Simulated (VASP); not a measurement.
**BP: structure and properties in VASP**

Aim: relax BP, then compute properties on the relaxed cell. The steps: full relaxation (r2SCAN), density, ELF and potential (r2SCAN), bands along the symmetry lines (r2SCAN), total and projected DOS (r2SCAN), zone-centre phonons (r2SCAN), volume scan with r2SCAN and fit for r2SCAN. The start is a cell from a database of measured crystal structures.

Program: VASP 6.6.1. Level of theory: r2SCAN; plane waves and PAW (B, P). Results are calculated unless marked as measured.

## (1) The structure

Before any relaxation, the start is as follows. The structure is cubic, space group F-43m (No. 216). The conventional cell has a = 4.538 Å, b = 4.538 Å, c = 4.538 Å, α = 90.00°, β = 90.00°, γ = 90.00°. Nearest to B lie 4 P at 1.97 Å. Nearest to P lie 4 B at 1.97 Å. Farther neighbours are not listed.

As a file:

```xyz
2
Lattice="0.0000 2.2690 2.2690 2.2690 0.0000 2.2690 2.2690 2.2690 0.0000" Properties=species:S:1:pos:R:3 pbc="T T T"
B     0.0000    0.0000    0.0000
P     1.1345    1.1345    1.1345
```

## (2) Full relaxation (r2SCAN)

Properties are meant for the cell that this level of theory prefers, so cell and atoms are relaxed first (ISIF = 3) until forces and stress are small; EDIFFG sets the threshold. r2SCAN adds the kinetic-energy density, costs more than a GGA and is run with LASPH.

Contents of INCAR:

```
SYSTEM = BP
PREC = Accurate
ENCUT = 420
EDIFF = 1E-06
NELM = 100
ISMEAR = 0
SIGMA = 0.05
LREAL = .FALSE.
ALGO = Normal
METAGGA = R2SCAN
LASPH = .TRUE.
NBANDS = 10
LORBIT = 11
LWAVE = .FALSE.
LCHARG = .FALSE.
KPAR = 2
IBRION = 2
NSW = 60
ISIF = 3
EDIFFG = -0.01
```

Contents of POSCAR:

```
BP
1.0
    0.0000000000      2.2690000000      2.2690000000
    2.2690000000      0.0000000000      2.2690000000
    2.2690000000      2.2690000000      0.0000000000
B P
1 1
Direct
    0.0000000000      0.0000000000      0.0000000000
    0.2500000000      0.2500000000      0.2500000000
```

Contents of KPOINTS:

```
Automatic mesh
0
Gamma
7 7 7
0 0 0
```

PAW data sets: B and P (PBE family, release 64).

Command:

```console
$ mpirun -np 2 vasp_std
```

Output:

```text
[banner, memory and clock lines left out]
running    2 mpi-ranks, on    1 nodes
 distrk:  each k-point on    1 cores,    2 groups
 distr:  one band on    1 cores,    1 groups

 POSCAR found type information on POSCAR B P
 POSCAR found :  2 types and       2 ions
|                                                                             |
|               ----> ADVICE to this user running VASP <----                  |
|                                                                             |
|     You enforced a specific xc type in the INCAR file but a different       |
|     [... a line on the potential file left out ...]
|     I HOPE YOU KNOW WHAT YOU ARE DOING!                                     |
|                                                                             |

 LDA part: xc-table for (None), standard interpolation
 POSCAR, INCAR and KPOINTS ok, starting setup
 FFT: planning ... GRIDC
 FFT: planning ... GRID_SOFT
 FFT: planning ... GRID
 WAVECAR not read
 entering main loop
       N       E                     dE             d eps       ncg     rms          rms(c)
DAV:   1     0.213499661276E+00    0.21350E+00   -0.35848E+03   400   0.619E+02
DAV:   2    -0.186763771687E+02   -0.18890E+02   -0.18117E+02   588   0.102E+02
DAV:   3    -0.191669976230E+02   -0.49062E+00   -0.48991E+00   502   0.147E+01
DAV:   4    -0.191689303708E+02   -0.19327E-02   -0.19323E-02   510   0.104E+00
DAV:   5    -0.191689378533E+02   -0.74825E-05   -0.74822E-05   464   0.569E-02    0.792E+00
DAV:   6    -0.173544307415E+02    0.18145E+01   -0.10798E+00   496   0.577E+00    0.479E+00
DAV:   7    -0.173069494338E+02    0.47481E-01   -0.21979E-01   500   0.265E+00    0.142E+00
DAV:   8    -0.173039142764E+02    0.30352E-02   -0.18022E-02   508   0.101E+00    0.174E-01
DAV:   9    -0.173042165478E+02   -0.30227E-03   -0.61814E-04   470   0.199E-01    0.712E-02
DAV:  10    -0.173042886244E+02   -0.72077E-04   -0.76275E-05   478   0.729E-02    0.220E-02
DAV:  11    -0.173042890989E+02   -0.47454E-06   -0.40485E-06   522   0.148E-02
   1 F= -.17304289E+02 E0= -.17304289E+02  d E =-.173043E+02
 curvature:   0.00 expect dE= 0.000E+00 dE for cont linesearch  0.000E+00
 trial: gam= 0.00000 g(F)=  0.258E-46 g(S)=  0.480E-03 ort = 0.000E+00 (trialstep = 0.100E+01)
 search vector abs. value=  0.480E-03
 bond charge predicted
       N       E                     dE             d eps       ncg     rms          rms(c)
DAV:   1    -0.173044704433E+02   -0.18182E-03   -0.88739E-03   464   0.613E-01    0.135E-01
DAV:   2    -0.173043911520E+02    0.79291E-04   -0.40214E-04   456   0.125E-01    0.778E-02
DAV:   3    -0.173043511491E+02    0.40003E-04   -0.12389E-04   448   0.608E-02    0.287E-02
DAV:   4    -0.173043509908E+02    0.15834E-06   -0.26754E-06   464   0.112E-02
   2 F= -.17304351E+02 E0= -.17304351E+02  d E =-.618919E-04
 trial-energy change:   -0.000062  1 .order   -0.000063   -0.000480    0.000353
 step:   0.5762(harm=  0.5762)  dis= 0.00000  next Energy=   -17.304427 (dE=-0.138E-03)
 bond charge predicted
       N       E                     dE             d eps       ncg     rms          rms(c)
DAV:   1    -0.173044545968E+02   -0.10345E-03   -0.16344E-03   456   0.263E-01    0.657E-02
DAV:   2    -0.173044404204E+02    0.14176E-04   -0.72329E-05   450   0.531E-02    0.379E-02
DAV:   3    -0.173044323866E+02    0.80338E-05   -0.22611E-05   444   0.258E-02    0.105E-02
DAV:   4    -0.173044316440E+02    0.74258E-06   -0.52209E-07   242   0.483E-03
   3 F= -.17304432E+02 E0= -.17304432E+02  d E =-.142545E-03
 curvature:  -0.29 expect dE=-0.134E-06 dE for cont linesearch -0.134E-06
 trial: gam= 0.00000 g(F)=  0.704E-47 g(S)=  0.465E-06 ort =-0.149E-04 (trialstep = 0.915E+00)
 search vector abs. value=  0.465E-06
 reached required accuracy - stopping structural energy minimisation
```

It took 12 s on 2 MPI ranks of Intel Xeon Platinum 8375C at 2.90GHz (Ice Lake), shared host; peak memory 0.24 GiB; 22 s of CPU time.

Lines that name or quote the potential files are left out of all logs, and their timing lines are given in words.

OUTCAR, selected parts (step 2):

```text
ion  position               nearest neighbor table
   1  0.000  0.000  0.000-   2 1.97   2 1.97   2 1.97   2 1.97
   2  0.250  0.250  0.250-   1 1.97   1 1.97   1 1.97   1 1.97

  LATTYP: Found a face centered cubic cell.
 ALAT       =     4.5380000000

 Subroutine GETGRP returns: Found 24 space group operations
 (whereof 24 operations were pure point group operations)

The static configuration has the point symmetry T_d .

 Found     20 irreducible k-points:

   k-points           NKPTS =     20   k-points in BZ     NKDIM =     20   number of bands    NBANDS=     10

   dimension x,y,z NGX =    24 NGY =   24 NGZ =   24
   dimension x,y,z NGXF=    48 NGYF=   48 NGZF=   48

   ENCUT  =  420.0 eV  30.87 Ry    5.56 a.u.   5.36  5.36  5.36*2*pi/ulx,y,z

   NELECT =       8.0000    total number of electrons

 k-points in reciprocal lattice and weights: Automatic mesh
   0.00000000  0.00000000  0.00000000       0.003
   0.14285714  0.00000000  0.00000000       0.023
   0.28571429  0.00000000  0.00000000       0.023
   0.42857143  0.00000000  0.00000000       0.023
   0.14285714  0.14285714  0.00000000       0.017
   0.28571429  0.14285714  0.00000000       0.070
   0.42857143  0.14285714  0.00000000       0.070
  -0.42857143  0.14285714  0.00000000       0.070
  -0.28571429  0.14285714  0.00000000       0.070
[...]
-0.42857143  0.42857143  0.14285714       0.070
  -0.28571429  0.42857143  0.14285714       0.070

 average (electrostatic) potential at core
       1 -26.0244       2 -84.2743

 E-fermi :   7.7091

 k-point     1 :       0.0000    0.0000    0.0000
  band No.  band energies     occupation
      1      -8.8599      2.00000
      2       7.4316      2.00000
      3       7.4316      2.00000
      4       7.4316      2.00000
      5      11.0758      0.00000
      6      11.0758      0.00000
      7      11.0758      0.00000
      8      15.4972      0.00000
      9      19.8612      0.00000
    ...

 k-point     2 :       0.1429    0.0000    0.0000
  band No.  band energies     occupation
      1      -8.4736      2.00000
      2       5.0386      2.00000
      3       6.8705      2.00000
      4       6.8705      2.00000
      5      11.7466      0.00000
      6      11.8527      0.00000
      7      11.8527      0.00000
      8      16.5329      0.00000
      9      19.0466      0.00000
    ...

 k-point     3 :       0.2857    0.0000    0.0000
  band No.  band energies     occupation
      1      -7.3514      2.00000
      2       1.4435      2.00000
      3       6.0681      2.00000
      4       6.0681      2.00000
      5      11.7664      0.00000
      6      12.6113      0.00000
      7      12.6113      0.00000
      8      18.1540      0.00000
      9      19.2748      0.00000
    ...

  Total        0.0025340      0.0025340      0.0025340      0.0000000      0.0000000     -0.0000000
  in kB        0.1743671      0.1743671      0.1743671      0.0000000      0.0000000     -0.0000000
  external PRESSURE =       0.1743671 kB  Pullay stress =       0.0000000 kB

  energy-cutoff  :      420.00
  volume of cell :       23.28
      direct lattice vectors                 reciprocal lattice vectors
     0.000000000  2.266432160  2.266432160    -0.220611059  0.220611059  0.220611059
     2.266432160  0.000000000  2.266432160     0.220611059 -0.220611059  0.220611059
     2.266432160  2.266432160  0.000000000     0.220611059  0.220611059 -0.220611059

 POSITION                                       TOTAL-FORCE (eV/Angst)
 -----------------------------------------------------------------------------------
      0.00000      0.00000      0.00000        -0.000000     -0.000000     -0.000000
      1.13322      1.13322      1.13322         0.000000      0.000000      0.000000
 -----------------------------------------------------------------------------------
    total drift:                                0.000000      0.000000      0.000000

  FREE ENERGIE OF THE ION-ELECTRON SYSTEM (eV)
  ---------------------------------------------------
  free  energy   TOTEN  =       -17.3044316440 eV

  energy  without entropy=      -17.3044316440  energy(sigma->0) =      -17.30443164

 reached required accuracy - stopping structural energy minimisation

 total charge
# of ion       s       p       d       tot
------------------------------------------
    1        0.679   1.274   0.000   1.953
    2        0.985   1.590   0.000   2.575
--------------------------------------------------
tot          1.664   2.865   0.000   4.529

[... 3 further parts left out ...]
```

CONTCAR:

```
BP
   1.00000000000000
     0.0000000000000000    2.2664321597400483    2.2664321597400483
     2.2664321597400483    0.0000000000000000    2.2664321597400483
     2.2664321597400483    2.2664321597400483    0.0000000000000000
  B               P
     1     1
Direct
     0.0000000000000000    0.0000000000000000    0.0000000000000000
     0.2500000000000000    0.2500000000000000    0.2500000000000000
```

The gap is read on the k-mesh alone, so it is an upper bound where the band edges lie off the mesh. The PAW data sets were made with PBE, which is usual practice but a small mismatch for other functionals. The run keeps the 24 symmetry operations of its start, so it cannot find a distortion of lower symmetry.

The steps of the relaxation:

| step | energy less that of the first step (eV) | largest force (eV/Å) | pressure (GPa) | volume (Å³) |
| --- | --- | --- | --- | --- |
| 1 | 0.0000 | 0.0000 | -0.56 | 23.36 |
| 2 | -0.0001 | 0.0000 | 0.41 | 23.23 |
| 3 | -0.0001 | 0.0000 | 0.02 | 23.28 |

| conventional cell, symmetrised | before | after | change |
| --- | --- | --- | --- |
| a (Å) | 4.538 | 4.533 | -0.1 % |
| b (Å) | 4.538 | 4.533 | -0.1 % |
| c (Å) | 4.538 | 4.533 | -0.1 % |
| volume (Å³/atom) | 11.68 | 11.64 | -0.3 % |

The relaxed structure:

```xyz
2
Lattice="0.0000 2.2664 2.2664 2.2664 0.0000 2.2664 2.2664 2.2664 0.0000" Properties=species:S:1:pos:R:3 pbc="T T T"
B     0.0000    0.0000    0.0000
P     1.1332    1.1332    1.1332
```

Numbers from this step:

```
electrons                       : 8
bands                           : 10
irreducible k-points            : 20
symmetry operations             : 24
free energy (TOTEN)             : -17.30 eV
Fermi energy                    : 7.709 eV
pressure                        : 0.01744 GPa
metallic                        : no
valence top at k                : 0, 0, 0
conduction bottom at k          : 0.4286, 0.4286, 0
least direct gap at k           : 0, 0, 0
SCF cycles over all ionic steps : 19
gap on the k-mesh               : 1.441 eV
least direct gap on the k-mesh  : 3.644 eV
```

It ends with forces that vanish by symmetry and a pressure of 0.02 GPa. The volume lies -0.3 % from that of the database's start, which holds the thermal and zero-point expansion of its experiment.

## (3) Density, ELF and potential (r2SCAN)

The relaxed cell gets a fresh self-consistent run, on a basis set for its own volume, to fix the density and to check the remaining stress.

Changes to INCAR since step 2:

```diff
@@ -14,7 +14,5 @@
 LWAVE = .FALSE.
-LCHARG = .FALSE.
-KPAR = 2
-IBRION = 2
-NSW = 60
-ISIF = 3
-EDIFFG = -0.01
+LCHARG = .TRUE.
+ISIF = 2
+LELF = .TRUE.
+LVHAR = .TRUE.
```

Contents of POSCAR:

```
BP
1.0
    0.0000000000      2.2664321597      2.2664321597
    2.2664321597      0.0000000000      2.2664321597
    2.2664321597      2.2664321597      0.0000000000
B P
1 1
Direct
    0.0000000000      0.0000000000      0.0000000000
    0.2500000000      0.2500000000      0.2500000000
```

KPOINTS is that of step 2.

Command:

```console
$ mpirun -np 2 vasp_std
```

Output:

```text
[banner, memory and clock lines left out]
running    2 mpi-ranks, on    1 nodes
 distrk:  each k-point on    2 cores,    1 groups
 distr:  one band on    1 cores,    2 groups

 POSCAR found type information on POSCAR B P
 POSCAR found :  2 types and       2 ions
 [... a notice as in an earlier step ...]

 LDA part: xc-table for (None), standard interpolation
 POSCAR, INCAR and KPOINTS ok, starting setup
 FFT: planning ... GRIDC
 FFT: planning ... GRID_SOFT
 FFT: planning ... GRID
 WAVECAR not read
 entering main loop
       N       E                     dE             d eps       ncg     rms          rms(c)
DAV:   1     0.267187912775E+01    0.26719E+01   -0.37043E+03   400   0.636E+02
DAV:   2    -0.186387947302E+02   -0.21311E+02   -0.20549E+02   612   0.107E+02
DAV:   3    -0.191720905294E+02   -0.53330E+00   -0.53249E+00   486   0.151E+01
DAV:   4    -0.191740476003E+02   -0.19571E-02   -0.19566E-02   508   0.104E+00
DAV:   5    -0.191740553999E+02   -0.77996E-05   -0.77995E-05   454   0.599E-02    0.796E+00
DAV:   6    -0.173554125521E+02    0.18186E+01   -0.10877E+00   496   0.580E+00    0.481E+00
DAV:   7    -0.173071265417E+02    0.48286E-01   -0.22256E-01   494   0.267E+00    0.142E+00
DAV:   8    -0.173040547068E+02    0.30718E-02   -0.18060E-02   508   0.101E+00    0.175E-01
DAV:   9    -0.173043562366E+02   -0.30153E-03   -0.62493E-04   472   0.200E-01    0.717E-02
DAV:  10    -0.173044283899E+02   -0.72153E-04   -0.76408E-05   478   0.730E-02    0.221E-02
DAV:  11    -0.173044288360E+02   -0.44614E-06   -0.40869E-06   526   0.148E-02
   1 F= -.17304429E+02 E0= -.17304429E+02  d E =-.101615E-16
```

The job ended after 5.6 s (2 MPI ranks; peak memory 0.22 GiB).

Parts of OUTCAR (step 3):

```text
  LATTYP: Found a face centered cubic cell.
 ALAT       =     4.5328643194

The static configuration has the point symmetry T_d .

 Found     20 irreducible k-points:

   NELECT =       8.0000    total number of electrons

 E-fermi :   7.7093

 k-point     1 :       0.0000    0.0000    0.0000
  band No.  band energies     occupation
      1      -8.8598      2.00000
      2       7.4317      2.00000
      3       7.4317      2.00000
      4       7.4317      2.00000
      5      11.0757      0.00000
      6      11.0757      0.00000
      7      11.0757      0.00000
      8      15.4971      0.00000
      9      19.8611      0.00000
    ...

 k-point     2 :       0.1429    0.0000    0.0000
  band No.  band energies     occupation
      1      -8.4735      2.00000
      2       5.0387      2.00000
      3       6.8706      2.00000
      4       6.8706      2.00000
      5      11.7466      0.00000
      6      11.8527      0.00000
      7      11.8527      0.00000
      8      16.5328      0.00000
      9      19.0468      0.00000
    ...

  Total        0.0023209      0.0023209      0.0023209     -0.0000000      0.0000000      0.0000000
  in kB        0.1597021      0.1597021      0.1597021     -0.0000000      0.0000000      0.0000000
  external PRESSURE =       0.1597021 kB  Pullay stress =       0.0000000 kB

  FREE ENERGIE OF THE ION-ELECTRON SYSTEM (eV)
  ---------------------------------------------------
  free  energy   TOTEN  =       -17.3044288360 eV

  energy  without entropy=      -17.3044288360  energy(sigma->0) =      -17.30442884

 total charge
# of ion       s       p       d       tot
------------------------------------------
    1        0.679   1.274   0.000   1.953
    2        0.985   1.590   0.000   2.576
--------------------------------------------------
tot          1.664   2.865   0.000   4.529

[... 7 parts as in an earlier step ...]

[... 6 further parts left out ...]
```

Numbers from this step:

```yaml
scf_cycles: 11
pressure: 0.01597 GPa
```

Valence electrons inside each PAW sphere by angular momentum. Sphere charges, by row:

| atom | s (e) | p (e) | d (e) | tot (e) |
| --- | --- | --- | --- | --- |
| B1 | 0.679 | 1.274 | 0 | 1.953 |
| P2 | 0.985 | 1.59 | 0 | 2.576 |

Valence density in the ac plane of a cell with a along [110], b along [-110] and c along [001] of the cube at fractional y = 0.000, with atoms of B and P within 0.2 Å of it. It is the smooth field of the valence electrons, not physical close to the nuclei.

Ten even steps from '0' (-1.04 × 1e-1 e/Å³) to '9' (9.44 × 1e-1 e/Å³), each cell a mean:
```
688766787688766787
689967987689967987
458603864458603864
235523642235523642
123566431123566431
112344321112344321
111222211111222211
111111111111111111
321111122321111122
532111234532111234
653212246653212246
565433466565433466
```
Columns run along a (6.4 Å), rows up along c (4.5 Å), edges of the conventional cell, whose origin can differ from the input's. Atoms in or near the plane, at fractional coordinates: B at (0.50, 0.00), B at (0.00, 0.00), P at (0.75, 0.75), P at (0.25, 0.75).

Electrostatic potential energy in the ac plane of a cell with a along [110], b along [-110] and c along [001] of the cube at fractional y = 0.000, with atoms of B and P within 0.2 Å of it. With pseudopotentials it is smooth inside the atoms' cores, unlike the true potential.

Values in eV, 7 rows by 16 columns, each cell a mean:
```
-19 -18 -10 -27 -33 -16 -12 -22 -19 -18 -10 -27 -33 -16 -12 -22
 -2  -5 -35 -77 -80 -58 -12  -2  -2  -5 -35 -77 -80 -58 -12  -2
  1  -2 -16 -45 -51 -28  -5   1   1  -2 -16 -45 -51 -28  -5   1
  2   2   0  -1  -2   0   1   2   2   2   0  -1  -2   0   1   2
  1   2   2   3   3   3   2   2   1   2   2   3   3   3   2   2
 -6  -2   1   3   3   2   0  -4  -6  -2   1   3   3   2   0  -4
-15 -22  -3   0   0  -1 -13 -22 -15 -22  -3   0   0  -1 -13 -22
```
Columns run along a (6.4 Å; values clipped at the 3rd and 97th percentile), rows up along c (4.5 Å), edges of the conventional cell, whose origin can differ from the input's. Atoms in or near the plane, at fractional coordinates: B at (0.50, 0.00), B at (0.00, 0.00), P at (0.75, 0.75), P at (0.25, 0.75).

ELF in the ac plane of a cell with a along [110], b along [-110] and c along [001] of the cube at fractional y = 0.000, with atoms of B and P within 0.2 Å of it. It is the smooth field of the valence electrons, not physical close to the nuclei.

Values, 7 rows by 16 columns, each cell a mean:
```
0.38 0.79 0.91 0.78 0.69 0.89 0.88 0.54 0.38 0.79 0.91 0.78 0.69 0.89 0.88 0.54
0.54 0.77 0.78 0.43 0.28 0.68 0.82 0.64 0.54 0.77 0.78 0.43 0.28 0.68 0.82 0.64
0.13 0.32 0.51 0.56 0.57 0.54 0.42 0.19 0.13 0.32 0.51 0.56 0.57 0.54 0.42 0.19
0.03 0.07 0.22 0.41 0.45 0.31 0.12 0.04 0.03 0.07 0.22 0.41 0.45 0.31 0.12 0.04
0.17 0.10 0.05 0.04 0.05 0.04 0.07 0.15 0.17 0.10 0.05 0.04 0.05 0.04 0.07 0.15
0.54 0.40 0.18 0.05 0.03 0.11 0.31 0.50 0.54 0.40 0.18 0.05 0.03 0.11 0.31 0.50
0.19 0.42 0.53 0.39 0.34 0.48 0.50 0.26 0.19 0.42 0.53 0.39 0.34 0.48 0.50 0.26
```
Columns run along a (6.4 Å), rows up along c (4.5 Å), edges of the conventional cell, whose origin can differ from the input's. Atoms in or near the plane, at fractional coordinates: B at (0.50, 0.00), B at (0.00, 0.00), P at (0.75, 0.75), P at (0.25, 0.75).

In this run the pressure is 0.02 GPa, small enough to go on.

(Continued in part 2 of 4.)

[Lines on the potential files, build, host, timing and source positions are cut from VASP's logs without a mark.]

[Logs are printed without paths, hosts, clocks, repeated set-up lines and the standing remarks that a program may print on its own settings, such as how far it seeks lower states.]

[Hosts, paths, dates, database ids (printed as entryN), source tags and the programs' standing remarks are cut or masked in the printed files.]

[A measured line is paired with the nearest computed mode of its activity, which favours agreement.]

[In band tables of VASP the shares of atoms and orbitals are scaled to a sum of 1 inside the atoms' spheres.]
